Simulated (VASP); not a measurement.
# P8Pt in VASP: single point with PBEsol

Aim: the single point of P8Pt with PBEsol.

Program: VASP 6.6.1. These are calculated values, not measurements. Logs are shortened: lines on timing, memory, paths and dates and some standing lists are left out, and cuts for length are marked.

## Step 1: The cell of the first run

The cell holds a slab with vacuum, 9 atoms: a = 3.317 Å, b = 5.406 Å, c = 26.783 Å, α = 90.00°, β = 90.00°, γ = 107.87°.

## Step 2: Single point, PBEsol

The input, INCAR:

```
ALGO     = Normal         # electronic algorithm
DIPOL    = 0.5 0.5 0.469
EDIFF    = 1E-6           # SCF threshold, eV
ENCUT    = 520            # plane-wave cutoff, eV
GGA      = PS             # functional
IDIPOL   = 3            
ISIF     = 2              # what is computed and relaxed
ISMEAR   = 0              # smearing method
LASPH    = T              # aspherical terms in the spheres
LCHARG   = T              # write CHGCAR
LDIPOL   = T            
LELF     = T              # ELF
LREAL    = F              # projectors in reciprocal space
LVACPOTAV= T            
LVHAR    = T            
LWAVE    = F              # write WAVECAR
NBANDS   = 35             # bands
NELM     = 100            # most SCF steps
PREC     = Accurate       # precision mode
SIGMA    = 0.1            # smearing width, eV
```

The input, KPOINTS:

```
k-points
0
Gamma
  9 6 1
```

The input, POSCAR:

```
P8Pt
1.0
    3.3174136595      0.0000000000      0.0000000000
   -1.6587068297      5.1453554183      0.0000000000
    0.0000000000      0.0000000000     26.7826170896
P Pt
8 1
Direct
    0.8947174794      0.7894349588      0.3173700304
    0.3947174794      0.7894349588      0.3728857518
    0.6052825206      0.2105650412      0.3957263359
    0.1052825206      0.2105650412      0.4512420574
    0.8866622902      0.7727546435      0.4584545273
    0.3536702921      0.7066166989      0.5128366865
    0.5589677114      0.1168628582      0.5414357019
    0.0893743387      0.1778451265      0.5914706604
    0.8393743387      0.6778451265      0.5754321778
```

Potentials or basis: VASP PAW PBE potentials, release 64 (P, Pt).

Run with:

```console
$ cat potpaw_PBE.64/P/POTCAR potpaw_PBE.64/Pt/POTCAR > POTCAR
$ mpirun -np 1 vasp_std > vasp.out
```

OUTCAR:

```text
EDIFF = 1E-6
   ENCUT = 520
   GGA = PS
   ISIF = 2
   ISMEAR = 0
   LASPH = T
   LREAL = F
   NELM = 100
   PREC = Accurate

 ion  position               nearest neighbor table
   1  0.895  0.789  0.317-   2 2.23   2 2.23
   2  0.395  0.789  0.373-   1 2.23   1 2.23   3 2.25   5 2.83   5 2.83
   3  0.605  0.211  0.396-   4 2.23   4 2.23   2 2.25
   4  0.105  0.211  0.451-   3 2.23   3 2.23   5 2.26
   5  0.887  0.773  0.458-   6 2.23   6 2.23   4 2.26   2 2.83   2 2.83   9 3.17
   6  0.354  0.707  0.513-   5 2.23   5 2.23   7 2.25   9 2.36   9 2.36
   7  0.559  0.117  0.541-   8 2.16   8 2.16   6 2.25   9 2.95   9 2.95   9 3.03
   8  0.089  0.178  0.591-   7 2.16   7 2.16   9 2.61   9 3.09   9 3.09
   9  0.839  0.678  0.575-   6 2.36   6 2.36   8 2.61   7 2.95   7 2.95   7 3.03   8 3.09   8 3.09
                             5 3.17

  LATTYP: Found a base centered orthorhombic cell.
 ALAT       =     3.3174136595
 B/A-ratio  =     3.1020282343
 C/A-ratio  =     8.0733426213

  Lattice vectors:

 A1 = (   1.6587068297,  -5.1453554183,   0.0000000000)
 A2 = (   1.6587068298,   5.1453554183,   0.0000000000)
 A3 = (   0.0000000000,   0.0000000000,  26.7826170896)

Analysis of symmetry for initial positions (statically):
=====================================================================
 Subroutine PRICEL returns:
 Original cell was already a primitive cell.

 Routine SETGRP: Setting up the symmetry group for a
 base centered orthorhombic supercell.

 Subroutine GETGRP returns: Found  1 space group operations
 (whereof  1 operations were pure point group operations)
 out of a pool of  8 trial point group operations.

The static configuration has the point symmetry C_1 .

Analysis of symmetry for dynamics (positions and initial velocities):
=====================================================================
 Subroutine PRICEL returns:
 Original cell was already a primitive cell.

 Routine SETGRP: Setting up the symmetry group for a
 base centered orthorhombic supercell.

 Subroutine GETGRP returns: Found  1 space group operations
 (whereof  1 operations were pure point group operations)
 out of a pool of  8 trial point group operations.

The dynamic configuration has the point symmetry C_1 .

 Subroutine INISYM returns: Found  1 space group operations
 (whereof  1 operations are pure point group operations),
 and found     1 'primitive' translations

----------------------------------------------------------------------------------------

                                     Primitive cell

  volume of cell :     457.1598

  direct lattice vectors                    reciprocal lattice vectors
     3.317413660  0.000000000  0.000000000     0.301439646  0.097175017  0.000000000
    -1.658706830  5.145355418  0.000000000     0.000000000  0.194350034  0.000000000
     0.000000000  0.000000000 26.782617090     0.000000000  0.000000000  0.037337651

  length of vectors
     3.317413660  5.406106799 26.782617090     0.316715715  0.194350034  0.037337651

  position of ions in fractional coordinates (direct lattice)
     0.894717479  0.789434959  0.317370030
     0.394717479  0.789434959  0.372885752
     0.605282521  0.210565041  0.395726336
     0.105282521  0.210565041  0.451242057
     0.886662290  0.772754644  0.458454527
     0.353670292  0.706616699  0.512836687
     0.558967711  0.116862858  0.541435702
     0.089374339  0.177845127  0.591470660
     0.839374339  0.677845127  0.575432178

  ion indices of the primitive-cell ions
   primitive index   ion index
                 1           1
                 2           2
                 3           3
                 4           4
                 5           5
                 6           6
                 7           7
                 8           8
                 9           9

----------------------------------------------------------------------------------------

 KPOINTS: k-points
[... 25 lines left out ...]
|           W    W  A    A  R    R  N    N  II  N    N   GGGG   !!!           |
|                                                                             |
|     Your reciprocal lattice and k-lattice belong to different lattice       |
|     classes:                                                                |
|                                                                             |
|        The reciprocal lattice is base centered orthorhombic,                |
|        whereas your k-lattice is simple monoclinic.                         |
|                                                                             |
|     Results are often still useful ...                                      |
|                                                                             |
 -----------------------------------------------------------------------------

 WARNING: IBZKPT: internal override: KBLOWUP is changed to .FALSE.
      ... skipping the blow-up phase ...

 Subroutine IBZKPT returns following result:
 ===========================================

 Found     28 irreducible k-points:

 Following reciprocal coordinates:
            Coordinates               Weight
  0.000000  0.000000  0.000000      1.000000
  0.111111  0.000000  0.000000      2.000000
  0.222222  0.000000  0.000000      2.000000
  0.333333 -0.000000  0.000000      2.000000
  0.444444  0.000000  0.000000      2.000000
  0.000000  0.166667  0.000000      2.000000
[... 16 lines left out ...]
 -0.111111  0.333333  0.000000      2.000000
  0.000000  0.500000  0.000000      1.000000
 [... further k-points ...]
   k-points           NKPTS =     28   k-points in BZ     NKDIM =     28   number of bands    NBANDS=     35
   number of dos      NEDOS =    301   number of ions     NIONS =      9
   total plane-waves  NPLWV = 224000
   dimension x,y,z NGX =    28 NGY =   40 NGZ =  200
   dimension x,y,z NGXF=    56 NGYF=   80 NGZF=  400
   ions per type =               8   1
   NGX,Y,Z   is equivalent  to a cutoff of  14.03, 12.30, 12.41 a.u.
   NGXF,Y,Z  is equivalent  to a cutoff of  28.06, 24.60, 24.83 a.u.
 SYSTEM =  unknown system
   PREC   = accura    normal or accurate (medium, high low for compatibility)
   ISTART =      0    job   : 0-new  1-cont  2-samecut
   ICHARG =      2    charge: 1-file 2-atom 10-const
   ISPIN  =      1    spin polarized calculation?
   LNONCOLLINEAR =      F non collinear calculations
   LSORBIT =      F    spin-orbit coupling
   LASPH  =      T    aspherical Exc in radial PAW
   ENCUT  =  520.0 eV  38.22 Ry    6.18 a.u.   6.17 10.05 49.80*2*pi/ulx,y,z
   NELM   =    100;   NELMIN=  2; NELMDL= -5     # of ELM steps
   EDIFF  = 0.1E-05   stopping-criterion for ELM
   LREAL  =      F    real-space projection
   EDIFFG = 0.1E-04   stopping-criterion for IOM
   NSW    =      0    number of steps for IOM
   IBRION =     -1    ionic relax: 0-MD 1-quasi-New 2-CG
   NFREE  =      0    steps in history (QN), initial steepest desc. (CG)
   ISIF   =      2    stress and relaxation
   ISYM   =      2    0-nonsym 1-usesym 2-fastsym
   POTIM  = 0.5000    time-step for ionic-motion
   TEBEG  =    0.0;   TEEND  =   0.0 temperature during run
   PSTRESS=    0.0 pullay stress
   NELECT =      50.0000    total number of electrons
   NUPDOWN=      -1.0000    fix difference up-down
   EMIN   =  10.00;   EMAX   =-10.00  energy-range for DOS
   EFERMI =   0.00;   METHOD = LEGACY
   ISMEAR =     0;   SIGMA  =   0.10  broadening in eV -4-tet -1-fermi 0-gaus
   EFERMI_NEDOS =   21; number of points for ismear=-14 and -15
   IALGO  =     38    algorithm
   IMIX   =      4    mixing-type and parameters
     AMIX     =   0.40;   BMIX     =  1.00
     AMIX_MAG =   1.60;   BMIX_MAG =  1.00
  volume/ion in A,a.u.               =      50.80       342.79
  Fermi-wavevector in a.u.,A,eV,Ry     =   0.782905  1.479475  8.339549  0.612940
  Thomas-Fermi vector in A             =   1.886724
   LORBIT       =      0    0 simple, 1 ext, 2 COOP (PROOUT), +10 PAW based schemes
   GGA     = PS    functional components
   LHFCALC =     F    Hartree Fock is set to
   AEXX    =    0.0000 exact exchange contribution
   IVDW    =     0    specifies the selected vdW correction
   LEPSILON=     F    determine dielectric tensor
   LRPA    =     F    only Hartree local field effects (RPA)
 non-spin polarized calculation
 Gauss-broadening in eV      SIGMA  =   0.10
  energy-cutoff  :      520.00
  volume of cell :      457.16
 maximum number of plane-waves:     12365
 NGX is ok and might be reduce to    28
   NGX = 13   NGY = 21   NGZ = 99

 dipolmoment           0.000000      0.000000      0.014611 electrons x Angstroem

 number of electron      50.0000002 magnetization

 dipolmoment           0.000000      0.000000     -0.038288 electrons x Angstroem

 Free energy of the ion-electron system (eV)
  ---------------------------------------------------
  ext. energy  EPLUGINS =         0.00000000
  ---------------------------------------------------
  free energy    TOTEN  =       -50.32969545 eV

  energy without entropy =      -50.30725254  energy(sigma->0) =      -50.31847400

 E-fermi :  -0.8103     XC(G=0):  -4.1724

 val. band max:       -0.8103718138   @ k =   0.0000   0.3333   0.0000
 cond. band min:      -0.8045225894   @ k =  -0.2222   0.3333   0.0000
 fundamental gap:      0.0058492244
 Fermi energy:        -0.8103259146

 k-point     1 :       0.0000    0.0000    0.0000
  band No.  band energies     occupation
      1     -16.8018      2.00000
      2     -15.5907      2.00000
      3     -14.2941      2.00000
      4     -13.4585      2.00000
      5     -10.4131      2.00000
      6      -9.6876      2.00000
[... 901 lines left out ...]
     34       2.6943      0.00000
     35       3.0847      0.00000

 [... further k-points ...]
[... 5 lines left out ...]
  --------------------------------------------------------------------------------------
  -------------------------------------------------------------------------------------
  Total       -1.7329359     -1.3693944      0.8772890     -0.0132227     -2.6548510     -0.0135744
  in kB       -6.0733045     -4.7992249      3.0745760     -0.0463407     -9.3042789     -0.0475734
  external PRESSURE =      -2.5993178 kB  Pullay stress =       0.0000000 kB

 VOLUME and BASIS-vectors are now :
 -----------------------------------------------------------------------------
  energy-cutoff  :      520.00
  volume of cell :      457.16
      direct lattice vectors                 reciprocal lattice vectors
     3.317413660  0.000000000  0.000000000     0.301439646  0.097175017  0.000000000
    -1.658706830  5.145355418  0.000000000     0.000000000  0.194350034  0.000000000
     0.000000000  0.000000000 26.782617090     0.000000000  0.000000000  0.037337651

 POSITION                                       TOTAL-FORCE (eV/Angst)
 -----------------------------------------------------------------------------------
      1.65871      4.06192      8.50000         0.000579     -0.055916      1.150838
      0.00000      4.06192      9.98686        -0.000071      0.417510     -0.874270
      1.65871      1.08343     10.59859         0.001731      0.246495     -0.443822
      0.00000      1.08343     12.08544        -0.000117     -0.517685      0.482350
      1.65965      3.97610     12.27861         0.003052      0.109872     -1.085709
      0.00120      3.63579     13.73511        -0.003261     -0.256228      0.606822
      1.66049      0.60130     14.50107        -0.001964      1.203102     -0.863842
      0.00150      0.91508     15.84113        -0.000485     -0.700632      0.996228
      1.66021      3.48775     15.41158         0.000537     -0.446519      0.031403
 -----------------------------------------------------------------------------------
    total drift:                               -0.000068      0.000010      0.000397

  FREE ENERGIE OF THE ION-ELECTRON SYSTEM (eV)
  ---------------------------------------------------
  free  energy   TOTEN  =       -50.3296954477 eV

  energy  without entropy=      -50.3072525432  energy(sigma->0) =      -50.31847400

 vacuum level on the upper side and lower side of the slab         4.068         4.474
```

It took 13 min on 1 thread of AMD EPYC 7R43 (Zen 3), shared host; peak memory 0.68 GiB.

Results:

```
Free energy            : -50.3297 eV
Largest force          : 1.481 eV/Å
Band gap on the k mesh : zero (band 25 reaches -0.58 eV, above the bottom of band 26 at -1.05 eV)
```

Forces in eV/Å, atoms in the order of the input:
```
P    0.001 -0.056  1.151
P    0.000  0.418 -0.874
P    0.002  0.246 -0.444
P    0.000 -0.518  0.482
P    0.003  0.110 -1.086
P   -0.003 -0.256  0.607
P   -0.002  1.203 -0.864
P    0.000 -0.701  0.996
Pt   0.001 -0.447  0.031
```

Caveat: the PAW data sets were made with another functional, which shifts forces and pressure a little; spin-orbit coupling is left out, which moves the levels of the heavy elements.
